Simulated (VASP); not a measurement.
# TiRh (Pmmm) in VASP: single point with r2SCAN

Aim: the single point of TiRh with r2SCAN.

All numbers are computed with VASP 6.6.1; they aren't measurements. Logs are shortened: lines on timing, memory, paths and dates and some standing lists are left out, and cuts for length are marked.

## (1) The cell of the first run

The structure is orthorhombic, space group Pmmm (No. 47). Conventional cell: a = 2.949 Å, b = 3.273 Å, c = 3.384 Å, α = 90.00°, β = 90.00°, γ = 90.00°. Within 3.7 Å of Ti (site symmetry mmm) lie 8 Rh at 2.78 Å and 6 Ti at 2.95 to 3.38 Å. Within 3.7 Å of Rh (site symmetry mmm) lie 8 Ti at 2.78 Å and 6 Rh at 2.95 to 3.38 Å.

## (2) Single point, r2SCAN (normal strain along x +0.0000, normal strain along y +0.1100)

POSCAR

```
TiRh
1.0
    2.9489653120      0.0000000000      0.0000000000
    0.0000000000      3.2733514963      0.0000000000
    0.0000000000      0.0000000000      3.3842943333
Ti Rh
1 1
Direct
    0.5000000000      0.5000000000      0.5000000000
    0.0000000000      0.0000000000      0.0000000000
```

INCAR.step1

```
SYSTEM = TiRh
PREC = Accurate ; ENCUT = 520
ISMEAR = 1 ; SIGMA = 0.2
LREAL = .FALSE. ; LASPH = .TRUE.
NELM = 100 ; NBANDS = 20
GGA = PE ; ALGO = Normal
EDIFF = 1E-4 ; LWAVE = .TRUE.
LCHARG = .FALSE.
```

INCAR.step2

```
SYSTEM = TiRh
PREC = Accurate ; ENCUT = 520
EDIFF = 1E-7 ; ISMEAR = 1
SIGMA = 0.2 ; LREAL = .FALSE.
LASPH = .TRUE. ; NELM = 100
ALGO = Normal ; ISIF = 2
LWAVE = .FALSE. ; LCHARG = .FALSE.
METAGGA = R2SCAN ; LMIXTAU = .TRUE.
NBANDS = 20 ; ISTART = 1
```

KPOINTS

```
regular mesh
0
G
  16 16 14
  0 0 0
```

Potentials or basis: VASP PAW PBE potentials, release 64 (Ti_sv, Rh_pv).

Started as:

```bash
> cat potpaw_PBE.64/Ti_sv/POTCAR potpaw_PBE.64/Rh_pv/POTCAR > POTCAR
> cp INCAR.step1 INCAR
> mpirun -np 1 vasp_std > vasp.out
> cp INCAR.step2 INCAR
> mpirun -np 1 vasp_std > vasp.out
```

OUTCAR:

```text
SYSTEM = TiRh
   PREC = Accurate
   ENCUT = 520
   EDIFF = 1E-7
   ISMEAR = 1
   LREAL = .FALSE.
   LASPH = .TRUE.
   NELM = 100
   ISIF = 2
   METAGGA = R2SCAN
   ISTART = 1

 ion  position               nearest neighbor table
   1  0.500  0.500  0.500-   2 2.78   2 2.78   2 2.78   2 2.78   2 2.78   2 2.78   2 2.78   2 2.78

   2  0.000  0.000  0.000-   1 2.78   1 2.78   1 2.78   1 2.78   1 2.78   1 2.78   1 2.78   1 2.78

  LATTYP: Found a simple orthorhombic cell.
 ALAT       =     2.9489653120
 B/A-ratio  =     1.1100000000
 C/A-ratio  =     1.1476209366

  Lattice vectors:

 A1 = (   2.9489653120,   0.0000000000,   0.0000000000)
 A2 = (   0.0000000000,   3.2733514963,   0.0000000000)
 A3 = (   0.0000000000,   0.0000000000,   3.3842943333)

Analysis of symmetry for initial positions (statically):
=====================================================================
 Subroutine PRICEL returns:
 Original cell was already a primitive cell.

 Routine SETGRP: Setting up the symmetry group for a
 simple orthorhombic supercell.

 Subroutine GETGRP returns: Found  8 space group operations
 (whereof  8 operations were pure point group operations)
 out of a pool of  8 trial point group operations.

The static configuration has the point symmetry D_2h.

Analysis of symmetry for dynamics (positions and initial velocities):
=====================================================================
 Subroutine PRICEL returns:
 Original cell was already a primitive cell.

 Routine SETGRP: Setting up the symmetry group for a
 simple orthorhombic supercell.

 Subroutine GETGRP returns: Found  8 space group operations
 (whereof  8 operations were pure point group operations)
 out of a pool of  8 trial point group operations.

The dynamic configuration has the point symmetry D_2h.

 Subroutine INISYM returns: Found  8 space group operations
 (whereof  8 operations are pure point group operations),
 and found     1 'primitive' translations

----------------------------------------------------------------------------------------

                                     Primitive cell

  volume of cell :      32.6686

  direct lattice vectors                    reciprocal lattice vectors
     2.948965312  0.000000000  0.000000000     0.339101988  0.000000000  0.000000000
     0.000000000  3.273351496  0.000000000     0.000000000  0.305497287  0.000000000
     0.000000000  0.000000000  3.384294333     0.000000000  0.000000000  0.295482574

  length of vectors
     2.948965312  3.273351496  3.384294333     0.339101988  0.305497287  0.295482574

  position of ions in fractional coordinates (direct lattice)
     0.500000000  0.500000000  0.500000000
     0.000000000  0.000000000  0.000000000

  ion indices of the primitive-cell ions
   primitive index   ion index
                 1           1
                 2           2

----------------------------------------------------------------------------------------

 KPOINTS: regular mesh

Automatic generation of k-mesh.
 Grid dimensions read from file:
 generate k-points for:   16   16   14

 Generating k-lattice:

  Cartesian coordinates                     Fractional coordinates (reciprocal lattice)
     0.021193874  0.000000000  0.000000000     0.062500000  0.000000000  0.000000000
     0.000000000  0.019093580  0.000000000     0.000000000  0.062500000  0.000000000
     0.000000000  0.000000000  0.021105898     0.000000000  0.000000000  0.071428571

  Length of vectors
     0.021193874  0.019093580  0.021105898

  Shift w.r.t. Gamma in fractional coordinates (k-lattice)
     0.000000000  0.000000000  0.000000000

 Subroutine IBZKPT returns following result:
 ===========================================

 Found    648 irreducible k-points:

 Following reciprocal coordinates:
            Coordinates               Weight
  0.000000  0.000000  0.000000      1.000000
  0.062500  0.000000  0.000000      2.000000
  0.125000  0.000000  0.000000      2.000000
  0.187500  0.000000  0.000000      2.000000
  0.250000  0.000000  0.000000      2.000000
  0.312500  0.000000  0.000000      2.000000
[... 16 lines left out ...]
  0.250000  0.125000  0.000000      4.000000
  0.312500  0.125000  0.000000      4.000000
 [... further k-points ...]
   k-points           NKPTS =    648   k-points in BZ     NKDIM =    648   number of bands    NBANDS=     20
   number of dos      NEDOS =    301   number of ions     NIONS =      2
   total plane-waves  NPLWV =  16128
   dimension x,y,z NGX =    24 NGY =   24 NGZ =   28
   dimension x,y,z NGXF=    48 NGYF=   48 NGZF=   56
   ions per type =               1   1
   NGX,Y,Z   is equivalent  to a cutoff of  13.53, 12.19, 13.75 a.u.
   NGXF,Y,Z  is equivalent  to a cutoff of  27.06, 24.38, 27.51 a.u.
 SYSTEM =  TiRh
   PREC   = accura    normal or accurate (medium, high low for compatibility)
   ISTART =      1    job   : 0-new  1-cont  2-samecut
   ICHARG =      0    charge: 1-file 2-atom 10-const
   ISPIN  =      1    spin polarized calculation?
   LNONCOLLINEAR =      F non collinear calculations
   LSORBIT =      F    spin-orbit coupling
   LASPH  =      T    aspherical Exc in radial PAW
   ENCUT  =  520.0 eV  38.22 Ry    6.18 a.u.   5.48  6.09  6.29*2*pi/ulx,y,z
   NELM   =    100;   NELMIN=  2; NELMDL=  0     # of ELM steps
   EDIFF  = 0.1E-06   stopping-criterion for ELM
   LREAL  =      F    real-space projection
   EDIFFG = 0.1E-05   stopping-criterion for IOM
   NSW    =      0    number of steps for IOM
   IBRION =     -1    ionic relax: 0-MD 1-quasi-New 2-CG
   NFREE  =      0    steps in history (QN), initial steepest desc. (CG)
   ISIF   =      2    stress and relaxation
   ISYM   =      2    0-nonsym 1-usesym 2-fastsym
   POTIM  = 0.5000    time-step for ionic-motion
   TEBEG  =    0.0;   TEEND  =   0.0 temperature during run
   PSTRESS=    0.0 pullay stress
   NELECT =      27.0000    total number of electrons
   NUPDOWN=      -1.0000    fix difference up-down
   EMIN   =  10.00;   EMAX   =-10.00  energy-range for DOS
   EFERMI =   0.00;   METHOD = LEGACY
   ISMEAR =     1;   SIGMA  =   0.20  broadening in eV -4-tet -1-fermi 0-gaus
   EFERMI_NEDOS =   21; number of points for ismear=-14 and -15
   IALGO  =     38    algorithm
   IMIX   =      4    mixing-type and parameters
     AMIX     =   0.40;   BMIX     =  1.00
     AMIX_MAG =   1.60;   BMIX_MAG =  1.00
  volume/ion in A,a.u.               =      16.33       110.23
  Fermi-wavevector in a.u.,A,eV,Ry     =   1.536335  2.903252 32.114177  2.360325
  Thomas-Fermi vector in A             =   2.642998
   LORBIT       =      0    0 simple, 1 ext, 2 COOP (PROOUT), +10 PAW based schemes
   METAGGA = R2SCAN    functional components
   LHFCALC =     F    Hartree Fock is set to
   AEXX    =    0.0000 exact exchange contribution
   IVDW    =     0    specifies the selected vdW correction
   LEPSILON=     F    determine dielectric tensor
   LRPA    =     F    only Hartree local field effects (RPA)
 non-spin polarized calculation
 Methfessel and Paxton  Order N= 1 SIGMA  =   0.20
  energy-cutoff  :      520.00
  volume of cell :       32.67
 maximum number of plane-waves:       904
 NGX is ok and might be reduce to    24
   NGX = 11   NGY = 13   NGZ = 13

 number of electron      27.0000011 magnetization

 Free energy of the ion-electron system (eV)
  ---------------------------------------------------
  ext. energy  EPLUGINS =         0.00000000
  ---------------------------------------------------
  free energy    TOTEN  =       -38.47484783 eV

  energy without entropy =      -38.47583122  energy(sigma->0) =      -38.47517563

 E-fermi :   9.4182     XC(G=0): -13.4028

 val. band max:        9.4176226148   @ k =   0.3750   0.0000   0.5000
 cond. band min:       9.4188564265   @ k =   0.1250   0.3750   0.3571
 fundamental gap:      0.0012338117
 Fermi energy:         9.4181568240

 k-point     1 :       0.0000    0.0000    0.0000
  band No.  band energies     occupation
      1     -50.6395      2.00000
      2     -38.5023      2.00000
      3     -38.4993      2.00000
      4     -38.4309      2.00000
      5     -25.7640      2.00000
      6     -25.7498      2.00000
[... 12 lines left out ...]
     19      16.2696      0.00000
     20      17.2377      0.00000

 k-point     2 :       0.0625    0.0000    0.0000
  band No.  band energies     occupation
      1     -50.6382      2.00000
      2     -38.5017      2.00000
      3     -38.4987      2.00000
      4     -38.4372      2.00000
      5     -25.7632      2.00000
      6     -25.7489      2.00000
[... 12 lines left out ...]
     19      16.5466      0.00000
     20      17.4841      0.00000

 k-point     3 :       0.1250    0.0000    0.0000
  band No.  band energies     occupation
      1     -50.6346      2.00000
      2     -38.4998      2.00000
      3     -38.4967      2.00000
      4     -38.4549      2.00000
      5     -25.7607      2.00000
      6     -25.7464      2.00000
[... 12 lines left out ...]
     19      17.2710      0.00000
     20      18.1515      0.00000

 k-point     4 :       0.1875    0.0000    0.0000
  band No.  band energies     occupation
      1     -50.6291      2.00000
      2     -38.4970      2.00000
      3     -38.4938      2.00000
      4     -38.4813      2.00000
      5     -25.7570      2.00000
      6     -25.7426      2.00000
[... 12 lines left out ...]
     19      17.7605      0.00000
     20      18.2711      0.00000

 k-point     5 :       0.2500    0.0000    0.0000
  band No.  band energies     occupation
      1     -50.6226      2.00000
      2     -38.5123      2.00000
      3     -38.4938      2.00000
      4     -38.4904      2.00000
      5     -25.7891      2.00000
      6     -25.7527      2.00000
[... 12 lines left out ...]
     19      16.4132      0.00000
     20      19.4364      0.00000

 k-point     6 :       0.3125    0.0000    0.0000
  band No.  band energies     occupation
      1     -50.6161      2.00000
      2     -38.5433      2.00000
      3     -38.4905      2.00000
      4     -38.4870      2.00000
      5     -25.8505      2.00000
      6     -25.7483      2.00000
[... 12 lines left out ...]
     19      15.1839      0.00000
     20      20.7033      0.00000

 k-point     7 :       0.3750    0.0000    0.0000
  band No.  band energies     occupation
      1     -50.6106      2.00000
      2     -38.5694      2.00000
      3     -38.4877      2.00000
      4     -38.4841      2.00000
      5     -25.9021      2.00000
      6     -25.7446      2.00000
[... 12 lines left out ...]
     19      14.1858      0.00000
     20      22.0245      0.00000
[... 277 lines left out ...]
 k-point    20 :       0.0625    0.1250    0.0000
  band No.  band energies     occupation
      1     -50.6370      2.00000
      2     -38.5088      2.00000
      3     -38.4977      2.00000
      4     -38.4365      2.00000
      5     -25.7675      2.00000
      6     -25.7631      2.00000
[... 12 lines left out ...]
     19      16.3488      0.00000
     20      17.3091      0.00000

 k-point    21 :       0.1250    0.1250    0.0000
  band No.  band energies     occupation
      1     -50.6333      2.00000
      2     -38.5070      2.00000
      3     -38.4958      2.00000
      4     -38.4543      2.00000
      5     -25.7645      2.00000
      6     -25.7604      2.00000
[... 12 lines left out ...]
     19      16.9221      0.00000
     20      17.8742      0.00000

 k-point    22 :       0.1875    0.1250    0.0000
  band No.  band energies     occupation
      1     -50.6278      2.00000
      2     -38.5044      2.00000
      3     -38.4929      2.00000
      4     -38.4808      2.00000
      5     -25.7604      2.00000
      6     -25.7564      2.00000
[... 12 lines left out ...]
     19      17.5073      0.00000
     20      18.4863      0.00000

 k-point    23 :       0.2500    0.1250    0.0000
  band No.  band energies     occupation
      1     -50.6213      2.00000
      2     -38.5121      2.00000
      3     -38.5012      2.00000
      4     -38.4896      2.00000
      5     -25.7874      2.00000
      6     -25.7541      2.00000
[... 12 lines left out ...]
     19      16.6443      0.00000
     20      18.8931      0.00000

 k-point    24 :       0.3125    0.1250    0.0000
  band No.  band energies     occupation
      1     -50.6147      2.00000
      2     -38.5431      2.00000
      3     -38.4982      2.00000
      4     -38.4862      2.00000
      5     -25.8477      2.00000
      6     -25.7493      2.00000
[... 12 lines left out ...]
     19      15.3880      0.00000
     20      19.8361      0.00000

 [... further k-points ...]

------------------------ aborting loop because EDIFF is reached ----------------------------------------

  FORCE on cell =-STRESS in cart. coord.  units (eV):
  Direction    XX          YY          ZZ          XY          YZ          ZX
  --------------------------------------------------------------------------------------
  -------------------------------------------------------------------------------------
  Total       -2.3266050     -3.7689961     -3.5949541     -0.0000000      0.0000000      0.0000000
  in kB     -114.1045102   -184.8442016   -176.3086003     -0.0000000      0.0000000      0.0000000
  external PRESSURE =    -158.4191041 kB  Pullay stress =       0.0000000 kB

 VOLUME and BASIS-vectors are now :
 -----------------------------------------------------------------------------
  energy-cutoff  :      520.00
  volume of cell :       32.67
      direct lattice vectors                 reciprocal lattice vectors
     2.948965312  0.000000000  0.000000000     0.339101988  0.000000000  0.000000000
     0.000000000  3.273351496  0.000000000     0.000000000  0.305497287  0.000000000
     0.000000000  0.000000000  3.384294333     0.000000000  0.000000000  0.295482574

 POSITION                                       TOTAL-FORCE (eV/Angst)
 -----------------------------------------------------------------------------------
      1.47448      1.63668      1.69215         0.000000      0.000000      0.000000
      0.00000      0.00000      0.00000         0.000000      0.000000      0.000000
 -----------------------------------------------------------------------------------
    total drift:                                0.000000      0.000000     -0.000000

  FREE ENERGIE OF THE ION-ELECTRON SYSTEM (eV)
  ---------------------------------------------------
  free  energy   TOTEN  =       -38.4748478299 eV

  energy  without entropy=      -38.4758312183  energy(sigma->0) =      -38.47517563
```

Run time: 9.8 min. Hardware: 1 thread of Intel Xeon 6975P-C (Granite Rapids), shared host; peak memory 0.51 GiB.

Results:

```
Free energy            : -38.4748 eV
Pressure               : -15.8 GPa
Band gap on the k mesh : zero (an odd number of electrons rules out a gap without spin polarisation)
```

Stress tensor (GPa, compression positive):
```
-11.41   0.00   0.00
  0.00 -18.48   0.00
  0.00   0.00 -17.63
```

Levels at points of the mesh, in eV from the Fermi level:
```csv
k point,band 11,band 12,band 13,band 14,band 15,band 16
"(0.00, 0.00, 0.00)",-2.58,-1.81,-1.67,0.27,1.38,2.41
"(0.50, 0.00, 0.00)",-2.85,-2.69,-1.72,-0.43,-0.04,0.17
"(0.00, 0.50, 0.00)",-2.68,-1.90,-1.34,-0.92,0.07,0.21
"(0.50, 0.50, 0.00)",-3.60,-0.62,0.79,1.12,1.14,1.68
"(0.00, 0.00, 0.50)",-2.48,-1.86,-1.28,-1.00,-0.23,0.32
"(0.50, 0.00, 0.50)",-3.34,-0.91,0.71,0.90,0.92,1.37
"(0.00, 0.50, 0.50)",-2.53,-1.06,-0.58,0.09,0.10,0.45
"(0.50, 0.50, 0.50)",-1.76,-1.64,-1.24,-0.86,-0.32,2.26
```

Caveat: the cell differs from its parent crystal (normal strain along x +0.0000, normal strain along y +0.1100); the stress differs along the axes, from -18 to -11 GPa; the PAW data sets were made with another functional, which shifts forces and pressure a little.
